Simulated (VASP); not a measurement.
# K2NaMoO3F3 (Fmm2) in VASP: single point with r2SCAN

Aim: the single point of K2NaMoO3F3 with r2SCAN.

All numbers are computed with VASP 6.6.1; they aren't measurements. Logs are shortened: lines on timing, memory, paths and dates and some standing lists are left out, and cuts for length are marked.

### Step 1. The cell of the first run

It takes space group Fmm2 (No. 42, orthorhombic). The conventional cell has a = 8.196 Å, b = 8.412 Å, c = 8.547 Å, α = 90.00°, β = 90.00°, γ = 90.00°. K (site symmetry 2) has 6 O at 2.82 to 3.22 Å and 6 F at 2.91 to 3.01 Å and 4 Mo at 3.58 to 3.68 Å and 4 Na at 3.59 to 3.67 Å within 3.7 Å. Within 2.9 Å of Na (site symmetry mm2) lie 3 F at 2.22 Å and 3 O at 2.34 to 2.38 Å. Within 2.3 Å of Mo (site symmetry mm2) lie 3 O at 1.74 to 1.80 Å and 3 F at 1.99 to 2.21 Å. Within 2.4 Å of O (site symmetry m) lie 1 Mo at 1.80 Å and 1 Na at 2.34 Å. Within 2.4 Å of O (site symmetry mm2) lie 1 Mo at 1.74 Å and 1 Na at 2.38 Å. F (site symmetry m) has 1 Mo at 1.99 Å and 1 Na at 2.22 Å and 6 O at 2.66 to 3.25 Å and 2 F at 2.85 to 3.14 Å and 4 K at 2.91 to 3.01 Å within 3.3 Å. Within 3.0 Å of F (site symmetry mm2) lie 1 Mo at 2.21 Å and 1 Na at 2.22 Å and 2 O at 2.55 Å and 2 F at 2.85 Å and 4 K at 2.94 Å.

### Step 2. Single point, r2SCAN

Contents of POSCAR:

```
K2NaMoO3F3
1.0
    0.0000000000      4.2057530070      4.2735333424
    4.0977975590      0.0000000000      4.2735333424
    4.0977975590      4.2057530070      0.0000000000
K Na Mo O F
2 1 1 3 3
Direct
    0.7386412696      0.7386412696      0.7613587304
    0.2386412696      0.2386412696      0.2613587304
    0.4962918763      0.4962918763      0.5037081237
    0.9785782122      0.9785782122      0.0214217878
    0.8061488056      0.2364115504      0.1938511944
    0.7747055576      0.7747055576      0.2252944424
    0.2364115504      0.8061488056      0.7635884496
    0.2330372899      0.7609364396      0.2390635604
    0.2366087295      0.2366087295      0.7633912705
    0.7609364396      0.2330372899      0.7669627101
```

Contents of INCAR.step1:

```
SYSTEM = K2NaMoO3F3
ALGO = Normal
EDIFF = 1E-4
ENCUT = 520
GGA = PE
ISMEAR = 0
LASPH = .TRUE.
LCHARG = .FALSE.
LREAL = .FALSE.
LWAVE = .TRUE.
NBANDS = 50
NELM = 100
PREC = Accurate
SIGMA = 0.02
```

Contents of INCAR.step2:

```
SYSTEM = K2NaMoO3F3
ALGO = Normal
EDIFF = 1E-6
ENCUT = 520
ISIF = 2
ISMEAR = 0
ISTART = 1
LASPH = .TRUE.
LCHARG = .TRUE.
LELF = .TRUE.
LMIXTAU = .TRUE.
LREAL = .FALSE.
LVHAR = .TRUE.
LWAVE = .FALSE.
METAGGA = R2SCAN
NBANDS = 50
NELM = 100
PREC = Accurate
SIGMA = 0.02
```

Contents of KPOINTS:

```
k-points
0
G
  4 4 4
  0 0 0
```

Potentials or basis: VASP PAW PBE potentials, release 64 (K_sv, Na_pv, Mo_sv, O, F).

Started as:

```console
$ cat potpaw_PBE.64/K_sv/POTCAR potpaw_PBE.64/Na_pv/POTCAR potpaw_PBE.64/Mo_sv/POTCAR potpaw_PBE.64/O/POTCAR potpaw_PBE.64/F/POTCAR > POTCAR
$ cp INCAR.step1 INCAR
$ mpirun -np 1 vasp_std > vasp.out
$ cp INCAR.step2 INCAR
$ mpirun -np 1 vasp_std > vasp.out
```

OUTCAR:

```text
SYSTEM = K2NaMoO3F3
   EDIFF = 1E-6
   ENCUT = 520
   ISIF = 2
   ISMEAR = 0
   ISTART = 1
   LASPH = .TRUE.
   LREAL = .FALSE.
   METAGGA = R2SCAN
   NELM = 100
   PREC = Accurate

 ion  position               nearest neighbor table
   1  0.739  0.739  0.761-   5 2.82   7 2.82   4 3.58   4 3.58
   2  0.239  0.239  0.261-   7 2.82   5 2.82   4 3.58   4 3.58
   3  0.496  0.496  0.504-   9 2.22   8 2.22  10 2.22   7 2.34   5 2.34   6 2.38
   4  0.979  0.979  0.021-   6 1.74   5 1.80   7 1.80   8 1.99  10 1.99   9 2.21   1 3.58   1 3.58
                             2 3.58   2 3.58
   5  0.806  0.236  0.194-   4 1.80   3 2.34   2 2.82   1 2.82
   6  0.775  0.775  0.225-   4 1.74   3 2.38
   7  0.236  0.806  0.764-   4 1.80   3 2.34   2 2.82   1 2.82
   8  0.233  0.761  0.239-   4 1.99   3 2.22
   9  0.237  0.237  0.763-   4 2.21   3 2.22
  10  0.761  0.233  0.767-   4 1.99   3 2.22

  LATTYP: Found a face centered orthorhombic cell.
 ALAT       =     8.1955951180
 B/A-ratio  =     1.0263447490
 C/A-ratio  =     1.0428854234

  Lattice vectors:

 A1 = (   0.0000000000,   4.2057530070,   4.2735333424)
 A2 = (   4.0977975590,   0.0000000000,   4.2735333424)
 A3 = (   4.0977975590,   4.2057530070,   0.0000000000)

Analysis of symmetry for initial positions (statically):
=====================================================================
 Subroutine PRICEL returns:
 Original cell was already a primitive cell.

 Routine SETGRP: Setting up the symmetry group for a
 face centered orthorhombic supercell.

 Subroutine GETGRP returns: Found  4 space group operations
 (whereof  4 operations were pure point group operations)
 out of a pool of  8 trial point group operations.

The static configuration has the point symmetry C_2v.

Analysis of symmetry for dynamics (positions and initial velocities):
=====================================================================
 Subroutine PRICEL returns:
 Original cell was already a primitive cell.

 Routine SETGRP: Setting up the symmetry group for a
 face centered orthorhombic supercell.

 Subroutine GETGRP returns: Found  4 space group operations
 (whereof  4 operations were pure point group operations)
 out of a pool of  8 trial point group operations.

The dynamic configuration has the point symmetry C_2v.

 Subroutine INISYM returns: Found  4 space group operations
 (whereof  4 operations are pure point group operations),
 and found     1 'primitive' translations

[... 110 lines left out ...]
   ISYM   =      2    0-nonsym 1-usesym 2-fastsym
   POTIM  = 0.5000    time-step for ionic-motion
   TEBEG  =    0.0;   TEEND  =   0.0 temperature during run
   PSTRESS=    0.0 pullay stress
   NELECT =      78.0000    total number of electrons
   NUPDOWN=      -1.0000    fix difference up-down
   EMIN   =  10.00;   EMAX   =-10.00  energy-range for DOS
   EFERMI =   0.00;   METHOD = LEGACY
   ISMEAR =     0;   SIGMA  =   0.02  broadening in eV -4-tet -1-fermi 0-gaus
   EFERMI_NEDOS =   21; number of points for ismear=-14 and -15
   IALGO  =     38    algorithm
   IMIX   =      4    mixing-type and parameters
     AMIX     =   0.40;   BMIX     =  1.00
     AMIX_MAG =   1.60;   BMIX_MAG =  1.00
  volume/ion in A,a.u.               =      14.73        99.40
  Fermi-wavevector in a.u.,A,eV,Ry     =   1.324451  2.502850 23.866940  1.754171
  Thomas-Fermi vector in A             =   2.453985
   LORBIT       =      0    0 simple, 1 ext, 2 COOP (PROOUT), +10 PAW based schemes
   METAGGA = R2SCAN    functional components
   LHFCALC =     F    Hartree Fock is set to
   AEXX    =    0.0000 exact exchange contribution
   IVDW    =     0    specifies the selected vdW correction
   LEPSILON=     F    determine dielectric tensor
   LRPA    =     F    only Hartree local field effects (RPA)
 non-spin polarized calculation
 Gauss-broadening in eV      SIGMA  =   0.02
  energy-cutoff  :      520.00
  volume of cell :      147.30
 maximum number of plane-waves:      3991
 NGX is ok and might be reduce to    48
   NGX = 23   NGY = 21   NGZ = 21

 number of electron      77.9999989 magnetization

 Free energy of the ion-electron system (eV)
  ---------------------------------------------------
  ext. energy  EPLUGINS =         0.00000000
  ---------------------------------------------------
  free energy    TOTEN  =       -95.00116758 eV

  energy without entropy =      -95.00116758  energy(sigma->0) =      -95.00116758

 E-fermi :   0.1918     XC(G=0):  -9.9402

 val. band max:       -0.0047124713   @ k =   0.0000   0.0000   0.0000
 cond. band min:       2.9247813030   @ k =   0.0000   0.5000   0.5000
 fundamental gap:      2.9294937744
 Fermi energy:         0.1917562957

 k-point     1 :       0.0000    0.0000    0.0000
  band No.  band energies     occupation
      1     -63.3060      2.00000
      2     -36.9003      2.00000
      3     -36.7958      2.00000
      4     -36.7075      2.00000
      5     -28.8142      2.00000
      6     -28.7872      2.00000
[... 943 lines left out ...]
     49      10.1375      0.00000
     50      10.7211      0.00000

------------------------ aborting loop because EDIFF is reached ----------------------------------------

  FORCE on cell =-STRESS in cart. coord.  units (eV):
  Direction    XX          YY          ZZ          XY          YZ          ZX
  --------------------------------------------------------------------------------------
  -------------------------------------------------------------------------------------
  Total        0.3100993      0.2453386      0.3171780      0.0000000      0.0000000      0.0000000
  in kB        3.3728732      2.6684871      3.4498661      0.0000000      0.0000000      0.0000000
  external PRESSURE =       3.1637421 kB  Pullay stress =       0.0000000 kB

 VOLUME and BASIS-vectors are now :
 -----------------------------------------------------------------------------
  energy-cutoff  :      520.00
  volume of cell :      147.30
      direct lattice vectors                 reciprocal lattice vectors
     0.000000000  4.205753007  4.273533342    -0.122016765  0.118884775  0.116999204
     4.097797559  0.000000000  4.273533342     0.122016765 -0.118884775  0.116999204
     4.097797559  4.205753007  0.000000000     0.122016765  0.118884775 -0.116999204

 POSITION                                       TOTAL-FORCE (eV/Angst)
 -----------------------------------------------------------------------------------
      6.14670      6.30863      6.31322         0.000000     -0.000000     -0.000470
      2.04890      2.10288      2.03968         0.000000     -0.000000     -0.000470
      4.09780      4.20575      4.24184         0.000000     -0.000000     -0.001794
      4.09780      4.20575      8.36397         0.000000     -0.000000      0.091340
      1.76313      4.20575      4.45542         0.149697     -0.000000      0.015020
      4.09780      4.20575      6.62146         0.000000     -0.000000     -0.192469
      6.43247      4.20575      4.45542        -0.149697     -0.000000      0.015020
      4.09780      1.98554      4.24778         0.000000      0.131004      0.003620
      4.09780      4.20575      2.02231         0.000000     -0.000000      0.066584
      4.09780      6.42597      4.24778         0.000000     -0.131004      0.003620
 -----------------------------------------------------------------------------------
    total drift:                               -0.000037      0.000007     -0.000269

  FREE ENERGIE OF THE ION-ELECTRON SYSTEM (eV)
  ---------------------------------------------------
  free  energy   TOTEN  =       -95.0011675771 eV

  energy  without entropy=      -95.0011675771  energy(sigma->0) =      -95.00116758
```

OUTCAR.step1:

```text
SYSTEM = K2NaMoO3F3
   EDIFF = 1E-4
   ENCUT = 520
   GGA = PE
   ISMEAR = 0
[... 1201 lines left out ...]
      6.43247      4.20575      4.45542        -0.441384      0.000000      0.061572
      4.09780      1.98554      4.24778         0.000000      0.234161     -0.001308
      4.09780      4.20575      2.02231         0.000000      0.000000      0.141742
      4.09780      6.42597      4.24778         0.000000     -0.234161     -0.001308
 -----------------------------------------------------------------------------------
    total drift:                               -0.000003     -0.000003      0.008911

  FREE ENERGIE OF THE ION-ELECTRON SYSTEM (eV)
  ---------------------------------------------------
  free  energy   TOTEN  =       -58.6878802866 eV

  energy  without entropy=      -58.6878802866  energy(sigma->0) =      -58.68788029
```

Run time: 26 min. Hardware: 1 thread of AMD EPYC 7R13, shared host; peak memory 0.42 GiB.

What came out:

```yaml
Free_energy: -95.0012 eV
Pressure: 0.3 GPa
Largest_force: 0.192 eV/Å
Band_gap_on_the_k_mesh: 2.93 eV (least direct gap 3.00 eV)
```

Forces on the atoms (eV/Å):
```
K    0.000  0.000  0.000
K    0.000  0.000  0.000
Na   0.000  0.000 -0.002
Mo   0.000  0.000  0.091
O    0.150  0.000  0.015
O    0.000  0.000 -0.192
O   -0.150  0.000  0.015
F    0.000  0.131  0.004
F    0.000  0.000  0.067
F    0.000 -0.131  0.004
```

Levels at points of the mesh, in eV from the valence-band top:
| k point | band 36 | band 37 | band 38 | band 39 | band 40 | band 41 | band 42 | band 43 |
| --- | --- | --- | --- | --- | --- | --- | --- | --- |
| (0.00, 0.00, 0.00) | -0.75 | -0.68 | -0.42 | 0.00 | 3.00 | 3.59 | 4.89 | 5.90 |
| (0.50, 0.00, 0.00) | -0.89 | -0.68 | -0.54 | -0.24 | 3.04 | 3.70 | 4.87 | 6.11 |
| (0.50, 0.50, 0.00) | -0.84 | -0.77 | -0.63 | -0.37 | 3.15 | 3.53 | 5.02 | 5.98 |
| (0.50, 0.00, 0.50) | -1.05 | -0.89 | -0.47 | -0.03 | 3.14 | 3.86 | 4.81 | 5.63 |
| (0.00, 0.50, 0.50) | -0.89 | -0.69 | -0.67 | -0.37 | 2.93 | 3.87 | 5.03 | 6.18 |

Caveat: the PAW data sets were made with another functional, which shifts forces and pressure a little. A k mesh can miss the band edges.
